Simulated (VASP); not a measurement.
# What goes wrong when the modes of CaF2 (Fluorite) are computed with a bad input, part 3 of 3

Aim: see how common mistakes in a phonon run show up, on CaF2 (Fluorite). The starting structure is a measured crystal structure from the Crystallography Open Database.

VASP 6.6.1.

Results so far: reference T2g 339.8 cm⁻¹; finite displacements, else as the reference T2g 339.6 cm⁻¹; one-sided displacements T2g 339.4 cm⁻¹; a k mesh far too coarse T2g 340.3 cm⁻¹.

## Step 6: Modes with perturbation theory asked for with a meta-GGA

Level of this step: the functional as typed; plane waves and PAW (Ca_sv, F) (VASP).

A slip made on purpose: perturbation theory asked for with a meta-GGA. Against step 2 the input has METAGGA = R2SCAN, LASPH = .TRUE. and no GGA (also changed: NELM).

INCAR

```
SYSTEM = CaF2
PREC = Accurate
ENCUT = 520
EDIFF = 1E-08
NELM = 60
ISMEAR = 0
SIGMA = 0.03
LREAL = .FALSE.
ALGO = Normal
NBANDS = 18
LORBIT = 11
LWAVE = .FALSE.
LCHARG = .FALSE.
KPAR = 4
IBRION = 8
LEPSILON = .TRUE.
ISIF = 2
METAGGA = R2SCAN
LASPH = .TRUE.
```

POSCAR

```
CaF2
1.0
    0.0000000000      2.6682843244      2.6682843244
    2.6682843244      0.0000000000      2.6682843244
    2.6682843244      2.6682843244      0.0000000000
Ca F
1 2
Direct
    0.0000000000      0.0000000000      0.0000000000
    0.7500000000      0.7500000000      0.7500000000
    0.2500000000      0.2500000000      0.2500000000
```

KPOINTS

```
Automatic mesh
0
Gamma
10 10 10
0 0 0
```

PAW data sets: Ca_sv and F (LDA family, release 64).

Run with:

```console
> mpirun -np 4 vasp_std
```

Output:

```text
[banner, memory and clock lines left out]
running    4 mpi-ranks, on    1 nodes
[...]
|                                                                             |
|               ----> ADVICE to this user running VASP <----                  |
|                                                                             |
|     You enforced a specific xc type in the INCAR file but a different       |
|     [... a line on the potential file left out ...]
|     I HOPE YOU KNOW WHAT YOU ARE DOING!                                     |
|                                                                             |

 LDA part: xc-table for (None), standard interpolation
 POSCAR, INCAR and KPOINTS ok, starting setup
[...]
entering main loop
       N       E                     dE             d eps       ncg     rms          rms(c)
DAV:   1     0.122261881571E+03    0.12226E+03   -0.14053E+04  1692   0.140E+03
DAV:   2    -0.110121133068E+03   -0.23238E+03   -0.22619E+03  2070   0.375E+02
[...]
1 F= -.11340458E+03 E0= -.11340458E+03  d E =-.114309E-27
|                                                                             |
|     EEEEEEE  RRRRRR   RRRRRR   OOOOOOO  RRRRRR      ###     ###     ###     |
|     E        R     R  R     R  O     O  R     R     ###     ###     ###     |
|     E        R     R  R     R  O     O  R     R     ###     ###     ###     |
|     EEEEE    RRRRRR   RRRRRR   O     O  RRRRRR       #       #       #      |
|     E        R   R    R   R    O     O  R   R                               |
|     E        R    R   R    R   O     O  R    R      ###     ###     ###     |
|     EEEEEEE  R     R  R     R  OOOOOOO  R     R     ###     ###     ###     |
|                                                                             |
|     You have switched on METAGGA and linear-response routines. This         |
|     combination is currently not supported. If you have selected            |
|     LEPSILON=.TRUE., you can try using LCALCEPS=.TRUE. instead. In all      |
|     other cases, VASP will stop. SOOO sorry...                              |
|                                                                             |
|       ---->  I REFUSE TO CONTINUE WITH THIS SICK JOB ... BYE!!! <----       |
|                                                                             |

1
1
1
1
```

Wall time 57 s (4 MPI ranks of AMD EPYC 7R43, shared host).

VASP stopped with this message: “You have switched on METAGGA and linear-response routines. This combination is currently not supported. If you have selected LEPSILON=.TRUE., you can try using LCALCEPS=.TRUE. instead”.

## Step 7: Modes with low precision and real-space projectors

A slip made on purpose: low precision and real-space projectors. Against step 2 the input has PREC = Low, LREAL = Auto, IBRION = 6, NFREE = 2, POTIM = 0.015 and no LEPSILON (also changed: NELM and NSW).

INCAR

```
SYSTEM = CaF2
PREC = Low
ENCUT = 520
EDIFF = 1E-08
NELM = 60
ISMEAR = 0
SIGMA = 0.03
LREAL = Auto
ALGO = Normal
GGA = CA
NBANDS = 18
LORBIT = 11
LWAVE = .FALSE.
LCHARG = .FALSE.
KPAR = 4
IBRION = 6
NFREE = 2
POTIM = 0.015
NSW = 1
ISIF = 2
```

POSCAR is that of step 6.

KPOINTS is that of step 6.

Run with:

```console
> mpirun -np 4 vasp_std
```

Output:

```text
[banner, memory and clock lines left out]
running    4 mpi-ranks, on    1 nodes
[...]
|                                                                             |
|               ----> ADVICE to this user running VASP <----                  |
|                                                                             |
|     You have a (more or less) 'small supercell' and for smaller cells       |
|     it is recommended to use the reciprocal-space projection scheme!        |
|     The real-space optimization is not efficient for small cells and it     |
|     is also less accurate ...                                               |
|     Therefore, set LREAL=.FALSE. in the INCAR file.                         |
|                                                                             |

 LDA part: xc-table for (Slater(with rela. corr.)+CA(PZ))
 , standard interpolation
 POSCAR, INCAR and KPOINTS ok, starting setup
[...]
entering main loop
       N       E                     dE             d eps       ncg     rms          rms(c)
DAV:   1     0.212612153381E+03    0.21261E+03   -0.13759E+04  1692   0.137E+03
DAV:   2    -0.962399044972E+01   -0.22224E+03   -0.21620E+03  2084   0.361E+02
DAV:   3    -0.199528147559E+02   -0.10329E+02   -0.10301E+02  1794   0.838E+01
DAV:   4    -0.203109918039E+02   -0.35818E+00   -0.35778E+00  2862   0.127E+01
[...]
DAV:  13    -0.190350191717E+02   -0.11603E-06   -0.12746E-06  1882   0.110E-02    0.228E-03
DAV:  14    -0.190350190880E+02    0.83628E-07   -0.44509E-07  1878   0.487E-03    0.274E-04
DAV:  15    -0.190350190884E+02   -0.33970E-09   -0.47226E-09  1142   0.779E-04
   1 F= -.19035019E+02 E0= -.19035019E+02  d E =-.494344E-40
[... from here on, the cycles between the ionic steps are left out ...]
   2 F= -.19034392E+02 E0= -.19034392E+02  d E =-.477807E-40
   3 F= -.19034392E+02 E0= -.19034392E+02  d E =-.475691E-40
   4 F= -.19031871E+02 E0= -.19031871E+02  d E =-.635026E-40
   5 F= -.19031871E+02 E0= -.19031871E+02  d E =-.626610E-40
 Finite differences progress:
  Degree of freedom:   2/  2
  Displacement:        2/  2
  Total:               4/  4
```

It took 67 s on 4 MPI ranks; peak memory 0.79 GiB; 4.4 min of CPU time.

OUTCAR, selected parts (step 7):

```text
  Total       -0.4766184     -0.4923054     -0.4923054      0.0000000     -0.0498800      0.0000000
  in kB      -20.0981023    -20.7595956    -20.7595956      0.0000000     -2.1033460      0.0000000
  external PRESSURE =     -20.5390978 kB  Pullay stress =       0.0000000 kB

 POSITION                                       TOTAL-FORCE (eV/Angst)
 -----------------------------------------------------------------------------------
      0.00000      0.00000      0.00000        -0.117447      0.000000      0.000000
      3.98743      4.00243      4.00243         0.231309      0.000000      0.000000
      1.33414      1.33414      1.33414        -0.113862      0.000000      0.000000
 -----------------------------------------------------------------------------------
    total drift:                                0.223749     -0.000099     -0.000159

  FREE ENERGIE OF THE ION-ELECTRON SYSTEM (eV)
  ---------------------------------------------------
  free  energy   TOTEN  =       -19.0318706217 eV

  energy  without entropy=      -19.0318706217  energy(sigma->0) =      -19.03187062

[... 2 parts as in an earlier step ...]

[... 1 further part left out ...]
[key lines of the parts left out:]
E-fermi :  -0.6921
```

Three frequencies should lie near zero, those of the translations, and here fewer than three do (the smallest in size are -89.2, -89.2 and -89.2 cm⁻¹), so no mode of this run is used. As printed, the frequencies run from -89.2 to 573.8 cm⁻¹, imaginary ones as negative numbers.

## Step 8: Comparison

| run | ended | T2g | T1u | method | core minutes |
| --- | --- | --- | --- | --- | --- |
| reference | converged | 339.8 | 282.2 | perturbation theory | 17.9 |
| finite displacements, else as the reference | converged | 339.6 | 282.2 | finite displacements | 4.4 |
| one-sided displacements | converged | 339.4 | 282.0 | finite displacements | 2.53 |
| a k mesh far too coarse | converged | 340.3 | 276.7 | perturbation theory | 1.24 |
| perturbation theory asked for with a meta-GGA | stopped by VASP | - | - | perturbation theory | 3.8 |
| low precision and real-space projectors | finished, not usable | - | - | finite displacements | 4.47 |

Modes are in cm⁻¹, degenerate ones as one, matched between runs by symmetry and order. A number in brackets counts the listed modes of one symmetry from the lowest. The symmetry labels come from an automatic analysis and can be wrong where levels nearly coincide. Core minutes are wall time times ranks of the run shown, on a shared host.

## Step 9: Results

| Property | Result |
| --- | --- |
| T2g, reference | 339.8 cm⁻¹ |
| T1u, reference | 282.2 cm⁻¹ |
| T2g, finite displacements, else as the reference | 339.6 cm⁻¹ |
| T1u, finite displacements, else as the reference | 282.2 cm⁻¹ |
| T2g, one-sided displacements | 339.4 cm⁻¹ |
| T1u, one-sided displacements | 282.0 cm⁻¹ |
| T2g, a k mesh far too coarse | 340.3 cm⁻¹ |
| T1u, a k mesh far too coarse | 276.7 cm⁻¹ |
| run with perturbation theory asked for with a meta-GGA | stopped by VASP |
| run with low precision and real-space projectors | finished, not usable |

In words: VASP stopped by itself in the run with perturbation theory asked for with a meta-GGA. Finished, but so rough that the translations don't all come out near zero: low precision and real-space projectors. Finished, but with signs in the output that stand out against the reference: a k mesh far too coarse, with modes off by up to -5.5 cm⁻¹, in T1u (signs: a pressure of 0.6 GPa on the undisplaced cell). Little came of one-sided displacements in this material. Runs with finite displacements are held against the sound run of that kind. The dielectric constants and Born charges in the logs aren't compared here; at a small gap they can be far off, and in a run without a gap they mean nothing. The frequencies are harmonic, and the splitting of polar modes by their long-range field is left out. Further runs on this material are not shown.

[Lines on the potential files, build, host, timing and source positions are cut from VASP's logs without a mark.]

[Logs are printed without paths, hosts, clocks, repeated set-up lines and the standing remarks that a program may print on its own settings, such as how far it seeks lower states.]

[Hosts, paths, dates, database ids (printed as entryN), source tags and the programs' standing remarks are cut or masked in the printed files.]
